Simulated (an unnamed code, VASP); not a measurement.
# Co3W: VASP beside the unnamed code, part 2 of 2

Aim: how closely do two programs agree when they are given the same cell, functional and k mesh? The two relaxations start from unlike cells of this crystal (the structure described is the unnamed code's start), so only their ends are compared.

VASP 6.6.1 and the unnamed code.

So far: The structure; the unnamed code: relaxation of cell and atoms, LDA.

**3. VASP: relaxation of cell and atoms, LDA**

Level of this step: LDA, spin-polarised from a ferrimagnetic start; plane waves and PAW (Co, W) (VASP).

Its own start cell and the same functional (in two slightly different forms), mesh and smearing now go to VASP, with its own data sets.

Lines of VASP's logs that name or quote its potential files are left out.

Input file INCAR:

```
SYSTEM = Co3W
PREC = Accurate
ENCUT = 600
EDIFF = 1E-07
NELM = 200
ISMEAR = 0
SIGMA = 0.1
LREAL = .FALSE.
ALGO = Normal
GGA = PW92
NBANDS = 46
ISPIN = 2
MAGMOM = 0.08 0.08 0.08 0.08 0.08 0.08 -0.02 -0.02
LASPH = .TRUE.
LMAXMIX = 4
LORBIT = 11
LWAVE = .FALSE.
LCHARG = .FALSE.
ISIF = 3
IBRION = 2
NSW = 80
EDIFFG = -0.005
GGA_COMPAT = .FALSE.
NELMIN = 4
KPAR = 2
```

Input file POSCAR:

```
Co3W
1.0
    4.9934929844      0.0000000000      0.0000000000
   -2.4967464922      4.3244917972      0.0000000000
    0.0000000000      0.0000000000      3.9993665380
Co W
6 2
Direct
    0.8386405004      0.6772810009      0.2500000000
    0.1613594998      0.8386405004      0.7500000000
    0.6772810009      0.8386405004      0.7500000000
    0.3227189993      0.1613594998      0.2500000000
    0.8386405004      0.1613594998      0.2500000000
    0.1613594998      0.3227189993      0.7500000000
    0.3333333334      0.6666666668      0.2500000000
    0.6666666668      0.3333333334      0.7500000000
```

Input file KPOINTS:

```
Automatic mesh
0
Gamma
9 9 8
0 0 0
```

PAW data sets: Co and W (LDA family, release 64).

On the command line:

```bash
mpirun -np 2 vasp_std
```

Numbers of over 12 decimals in the logs are rounded to 6 here.

Log:

```text
[banner, memory and clock lines left out]
running    2 mpi-ranks, on    1 nodes
 distrk:  each k-point on    1 cores,    2 groups
 distr:  one band on    1 cores,    1 groups

 POSCAR found type information on POSCAR CoW
 POSCAR found :  2 types and       8 ions
|                                                                             |
|               ----> ADVICE to this user running VASP <----                  |
|                                                                             |
|     You enforced a specific xc type in the INCAR file but a different       |
|     [... a line on the potential file left out ...]
|     I HOPE YOU KNOW WHAT YOU ARE DOING!                                     |
|                                                                             |

 LDA part: xc-table for (Slater(with rela. corr.)+PW92), standard interpolation
 POSCAR, INCAR and KPOINTS ok, starting setup
 FFT: planning ... GRIDC
 FFT: planning ... GRID_SOFT
 FFT: planning ... GRID
 WAVECAR not read
 entering main loop
       N       E                     dE             d eps       ncg     rms          rms(c)
DAV:   1     0.541596939377E+03    0.54160E+03   -0.30711E+04 11040   0.205E+03
DAV:   2    -0.247665287408E+02   -0.56636E+03   -0.53665E+03 11046   0.416E+02
DAV:   3    -0.846754374706E+02   -0.59909E+02   -0.52517E+02 12212   0.161E+02
DAV:   4    -0.883924697695E+02   -0.37170E+01   -0.36082E+01 14068   0.385E+01
DAV:   5    -0.884752537602E+02   -0.82784E-01   -0.82654E-01 12862   0.563E+00    0.445E+01
DAV:   6    -0.940007217790E+02   -0.55255E+01   -0.96378E+01 12746   0.125E+02    0.368E+01
DAV:   7    -0.802334612591E+02    0.13767E+02   -0.66438E+01 13612   0.839E+01    0.148E+01
DAV:   8    -0.789072156626E+02    0.13262E+01   -0.43635E+00 14546   0.206E+01    0.391E+00
DAV:   9    -0.788183610808E+02    0.88855E-01   -0.28121E-01 16190   0.431E+00    0.960E-01
DAV:  10    -0.788215306006E+02   -0.31695E-02   -0.38408E-02 11772   0.201E+00    0.746E-01
DAV:  11    -0.788149722343E+02    0.65584E-02   -0.92739E-03 13202   0.115E+00    0.256E-01
DAV:  12    -0.788147455084E+02    0.22673E-03   -0.19646E-03 15654   0.288E-01    0.122E-01
DAV:  13    -0.788145899629E+02    0.15555E-03   -0.63194E-04 12292   0.292E-01    0.175E-02
DAV:  14    -0.788145916667E+02   -0.17038E-05   -0.30064E-05 13596   0.383E-02    0.225E-02
DAV:  15    -0.788145916842E+02   -0.17449E-07   -0.36518E-06 16048   0.108E-02    0.425E-03
DAV:  16    -0.788145916212E+02    0.63011E-07   -0.61350E-07 13682   0.924E-03
   1 F= -.78814592E+02 E0= -.78792402E+02  d E =-.788146E+02  mag=     0.0354
[...]
2 F= -.78814436E+02 E0= -.78792277E+02  d E =0.155904E-03  mag=     0.0348
[...]
3 F= -.78814588E+02 E0= -.78792401E+02  d E =0.354861E-05  mag=     0.0351
[...]
4 F= -.78814590E+02 E0= -.78792401E+02  d E =0.172773E-05  mag=     0.0352
 curvature:  -0.05 expect dE=-0.154E-05 dE for cont linesearch -0.103E-05
 ZBRENT: bisectioning
 opt :   0.0520  next Energy=   -78.814592 (dE=-0.575E-06)
 bond charge predicted
       N       E                     dE             d eps       ncg     rms          rms(c)
DAV:   1    -0.788145952943E+02   -0.53638E-05   -0.56566E-05 11676   0.796E-02    0.194E-02
DAV:   2    -0.788146072346E+02   -0.11940E-04   -0.66174E-05 13870   0.110E-01    0.336E-02
DAV:   3    -0.788145911120E+02    0.16123E-04   -0.28086E-05 14308   0.765E-02    0.439E-03
DAV:   4    -0.788145911630E+02   -0.50970E-07   -0.19615E-06 12182   0.742E-03    0.360E-03
DAV:   5    -0.788145911107E+02    0.52316E-07   -0.59903E-08  6226   0.254E-03
   5 F= -.78814591E+02 E0= -.78792400E+02  d E =0.510506E-06  mag=     0.0353
 curvature:  -0.12 expect dE=-0.201E-05 dE for cont linesearch -0.102E-05
 trial: gam= 0.00000 g(F)=  0.245E-05 g(S)=  0.148E-04 ort =-0.295E-04 (trialstep = 0.810E+00)
 search vector abs. value=  0.173E-04
 reached required accuracy - stopping structural energy minimisation
```

Hardware: 2 MPI ranks of AMD EPYC 9R45 (Zen 5), shared host.

From OUTCAR (step 3):

```text
ion  position               nearest neighbor table
   1  0.839  0.677  0.250-   5 2.42   4 2.42   3 2.44   3 2.44   2 2.44   2 2.44   8 2.49   8 2.49
                             7 2.50   7 2.50   4 2.58   5 2.58
   2  0.161  0.839  0.750-   3 2.42   6 2.42   1 2.44   1 2.44   4 2.44   4 2.44   7 2.49   7 2.49
                             8 2.50   8 2.50   3 2.58   6 2.58
   3  0.677  0.839  0.750-   2 2.42   6 2.42   1 2.44   1 2.44   5 2.44   5 2.44   7 2.49   7 2.49
                             8 2.50   8 2.50   2 2.58   6 2.58
   4  0.323  0.161  0.250-   5 2.42   1 2.42   6 2.44   6 2.44   2 2.44   2 2.44   8 2.49   8 2.49
                             7 2.50   7 2.50   5 2.58   1 2.58
   5  0.839  0.161  0.250-   4 2.42   1 2.42   6 2.44   6 2.44   3 2.44   3 2.44   8 2.49   8 2.49
                             7 2.50   7 2.50   4 2.58   1 2.58
   6  0.161  0.323  0.750-   3 2.42   2 2.42   4 2.44   4 2.44   5 2.44   5 2.44   7 2.49   7 2.49
                             8 2.50   8 2.50   2 2.58   3 2.58
   7  0.333  0.667  0.250-   2 2.49   2 2.49   3 2.49   3 2.49   6 2.49   6 2.49   1 2.50   1 2.50
                             5 2.50   4 2.50   4 2.50   5 2.50
   8  0.667  0.333  0.750-   5 2.49   5 2.49   4 2.49   4 2.49   1 2.49   1 2.49   6 2.50   6 2.50
                             2 2.50   3 2.50   3 2.50   2 2.50

  LATTYP: Found a hexagonal cell.
 ALAT       =     4.9934929844
 C/A-ratio  =     0.8009156217

 Subroutine GETGRP returns: Found 24 space group operations
 (whereof 12 operations were pure point group operations)

The static configuration has the point symmetry D_3d.
 The point group associated with its full space group is D_6h.

 Found     60 irreducible k-points:

   k-points           NKPTS =     60   k-points in BZ     NKDIM =     60   number of bands    NBANDS=     46

   dimension x,y,z NGX =    40 NGY =   40 NGZ =   32
   dimension x,y,z NGXF=    80 NGYF=   80 NGZF=   64

   ENCUT  =  600.0 eV  44.10 Ry    6.64 a.u.   9.97  9.97  7.99*2*pi/ulx,y,z

   NELECT =      66.0000    total number of electrons

 k-points in reciprocal lattice and weights: Automatic mesh
   0.00000000  0.00000000  0.00000000       0.002
   0.11111111 -0.00000000  0.00000000       0.009
   0.22222222 -0.00000000  0.00000000       0.009
   0.33333333 -0.00000000  0.00000000       0.009
   0.44444444 -0.00000000  0.00000000       0.009
   0.11111111  0.11111111  0.00000000       0.009
   0.22222222  0.11111111  0.00000000       0.019
   0.33333333  0.11111111  0.00000000       0.019
   0.44444444  0.11111111  0.00000000       0.009
[...]
0.33333333  0.22222222  0.50000000       0.019
   0.33333333  0.33333333  0.50000000       0.003

 average (electrostatic) potential at core
       1 -77.5143       2 -77.5143       3 -77.5143       4 -77.5143       5 -77.5143
       6 -77.5143       7 -35.3368       8 -35.3368

 E-fermi :  10.7739

 spin component 1
 k-point     1 :       0.0000    0.0000    0.0000
  band No.  band energies     occupation
    ...
     26       9.2741      1.00000
     27       9.2741      1.00000
     28       9.7056      1.00000
     29       9.7121      1.00000
     30       9.7121      1.00000
     31      10.8553      0.12484
     32      11.0088      0.00045
     33      11.0326      0.00013
     34      11.2224      0.00000
     35      12.1202      0.00000
    ...

 k-point     2 :       0.1111   -0.0000    0.0000
  band No.  band energies     occupation
    ...
     27       9.3208      1.00000
     28       9.6327      1.00000
     29       9.6516      1.00000
     30       9.6786      1.00000
     31      10.6133      0.98844
     32      10.8249      0.23559
     33      10.9523      0.00583
     34      10.9936      0.00095
     35      12.0199      0.00000
     36      12.0912      0.00000
    ...

 k-point     3 :       0.2222   -0.0000    0.0000
  band No.  band energies     occupation
    ...
     28       9.4648      1.00000
     29       9.4708      1.00000
     30       9.5831      1.00000
     31       9.9474      1.00000
     32      10.6587      0.94841
     33      10.8143      0.28418
     34      10.9580      0.00463
     35      11.7814      0.00000
     36      11.9415      0.00000
     37      12.2796      0.00000
    ...

 k-point     4 :       0.3333   -0.0000    0.0000
  band No.  band energies     occupation
    ...
     29       9.4706      1.00000
     30       9.6763      1.00000
     31       9.6911      1.00000
     32      10.3288      1.00000
     33      10.7246      0.75710
     34      10.9219      0.01818
     35      11.4671      0.00000
     36      11.7109      0.00000
     37      11.9507      0.00000
     38      12.1637      0.00000
    ...

 k-point     5 :       0.4444   -0.0000    0.0000
  band No.  band energies     occupation
    ...
     29       9.6357      1.00000
     30       9.6601      1.00000
     31       9.8766      1.00000
     32      10.0426      1.00000
     33      10.6126      0.98874
     34      10.9004      0.03686
     35      11.0978      0.00000
     36      11.5205      0.00000
     37      11.6175      0.00000
     38      11.8056      0.00000
    ...

 k-point     6 :       0.1111    0.1111    0.0000
  band No.  band energies     occupation
    ...
     28       9.5140      1.00000
     29       9.5210      1.00000
     30       9.5609      1.00000
     31      10.0930      1.00000
     32      10.7712      0.51527
     33      10.7951      0.38232
     34      10.9682      0.00301
     35      11.8435      0.00000
     36      12.0699      0.00000
     37      12.1950      0.00000
    ...

  Total        0.0342273      0.0342273      0.0108673      0.0000000      0.0000000      0.0000000
  in kB        0.6350117      0.6350117      0.2016195      0.0000000      0.0000000      0.0000000
  external PRESSURE =       0.4905476 kB  Pullay stress =       0.0000000 kB

  energy-cutoff  :      600.00
  volume of cell :       86.36
      direct lattice vectors                 reciprocal lattice vectors
     4.993395261  0.000000000  0.000000000     0.200264539  0.115622785 -0.000000000
    -2.496697630  4.324407166 -0.000000000     0.000000000  0.231245570  0.000000000
     0.000000000 -0.000000000  3.999252369     0.000000000  0.000000000  0.250046736

 POSITION                                       TOTAL-FORCE (eV/Angst)
 -----------------------------------------------------------------------------------
      2.49670      2.92885      0.99981        -0.000000      0.002907     -0.000000
     -1.28811      3.62663      2.99944        -0.002517      0.001453     -0.000000
      1.28811      3.62663      2.99944         0.002517      0.001453     -0.000000
      1.20859      0.69778      0.99981        -0.002517     -0.001453      0.000000
      3.78480      0.69778      0.99981         0.002517     -0.001453      0.000000
      0.00000      1.39556      2.99944         0.000000     -0.002907      0.000000
      0.00000      2.88294      0.99981         0.000000     -0.000000      0.000000
      2.49670      1.44147      2.99944         0.000000     -0.000000      0.000000
 -----------------------------------------------------------------------------------
    total drift:                                0.000000      0.000000     -0.000000

  FREE ENERGIE OF THE ION-ELECTRON SYSTEM (eV)
  ---------------------------------------------------
  free  energy   TOTEN  =       -78.8145911107 eV

  energy  without entropy=      -78.7702095311  energy(sigma->0) =      -78.79240032

 reached required accuracy - stopping structural energy minimisation

 total charge
# of ion       s       p       d       tot
------------------------------------------
    1        0.545   0.648   7.432   8.624
    2        0.545   0.648   7.432   8.624
    3        0.545   0.648   7.432   8.624
    4        0.545   0.648   7.432   8.624
    5        0.545   0.648   7.432   8.624
    6        0.545   0.648   7.432   8.624
    7        0.741   0.746   4.209   5.695
    8        0.741   0.746   4.209   5.695
--------------------------------------------------
tot          4.751   5.378  53.007  63.137

 magnetization (x)
# of ion       s       p       d       tot
------------------------------------------
    1       -0.000  -0.000   0.007   0.007
    2       -0.000  -0.000   0.007   0.007
    3       -0.000  -0.000   0.007   0.007
    4       -0.000  -0.000   0.007   0.007
    5       -0.000  -0.000   0.007   0.007
    6       -0.000  -0.000   0.007   0.007
    7       -0.000  -0.000  -0.002  -0.003
    8       -0.000  -0.000  -0.002  -0.003
--------------------------------------------------
tot         -0.001  -0.002   0.037   0.035

[... 6 further parts left out ...]
```

CONTCAR:

```
Co3W
   1.00000000000000
     4.9933952605964356    0.0000000000000000    0.0000000000000000
    -2.4966976302982178    4.3244071659024383   -0.0000000000000000
     0.0000000000000000   -0.0000000000000000    3.9992523686261809
  Co              W
     6     2
Direct
     0.8386412625314312    0.6772825251628714    0.2500000000000000
     0.1613587376685651    0.8386412625314312    0.7500000000000000
     0.6772825251628716    0.8386412625314312    0.7500000000000000
     0.3227174750371321    0.1613587376685652    0.2500000000000000
     0.8386412625314313    0.1613587376685652    0.2500000000000000
     0.1613587376685652    0.3227174750371322    0.7500000000000000
     0.3333333333999988    0.6666666667999976    0.2500000000000000
     0.6666666667999976    0.3333333333999988    0.7500000000000000
```

The moments of VASP's start collapse, so its state is non-magnetic. The data set W keeps the semicore shell frozen, which is cheaper and a little less accurate.

**4. Side by side**

Known differences besides the potentials themselves: VASP starts from the moments at which the unnamed code ended; the data sets hold 130 valence electrons in the unnamed code (on its default PAW (the set named soft_2) files) and 66 in VASP; the cutoff is 420 eV in the unnamed code and 600 eV in VASP; VASP's log shows a relativistic correction to its local exchange, the unnamed code's none; the unnamed code adds a Pulay correction to the stress that steers its cell, VASP none; site moments are counted in spheres of each program's own size. Total energies have different zeros and are not compared.

The two programs side by side:

```tsv
quantity	unnamed code	VASP	difference
volume (Å³)	86.83	86.36	+0.55 %
edge a after relaxation, in the typed setting (Å)	5.003	4.993	+0.19 %
edge c after relaxation, in the typed setting (Å)	4.006	3.999	+0.16 %
total moment (μB)	0.39	0.04	+0.35
moment on Co1 (μB)	0.08	0.01	+0.07
moment on Co2 (μB)	0.08	0.01	+0.07
moment on Co3 (μB)	0.08	0.01	+0.07
moment on Co4 (μB)	0.08	0.01	+0.07
moment on Co5 (μB)	0.08	0.01	+0.07
moment on Co6 (μB)	0.08	0.01	+0.07
```

**5. Summary of results**

```
difference in volume (relaxation of cell and atoms, LDA) : 0.55 %
```

What this shows: The difference in volume is 0.55 % (relaxation of cell and atoms, LDA), within the 1.2 % picked in this series as the mark of a large difference, as far as the stopping tolerances let one tell. The data sets hold unlike numbers of valence electrons (130 in the unnamed code and 66 in VASP), so part of the differences may come from the potentials. The relaxation of cell and atoms, LDA pair compares unlike magnetic states, so its differences don't measure the programs. Such differences can come from data sets, numerical settings and the points named under the comparisons, not from the functional's error against experiment.

[Lines on the potential files, build, host, timing and source positions are cut from VASP's logs without a mark.]

[Logs are printed without paths, hosts, clocks, repeated set-up lines and the standing remarks that a program may print on its own settings, such as how far it seeks lower states.]

[Hosts, paths, dates, database ids (printed as entryN), source tags and the programs' standing remarks are cut or masked in the printed files.]

[VASP runs that did not converge can be left out without a line of their own.]
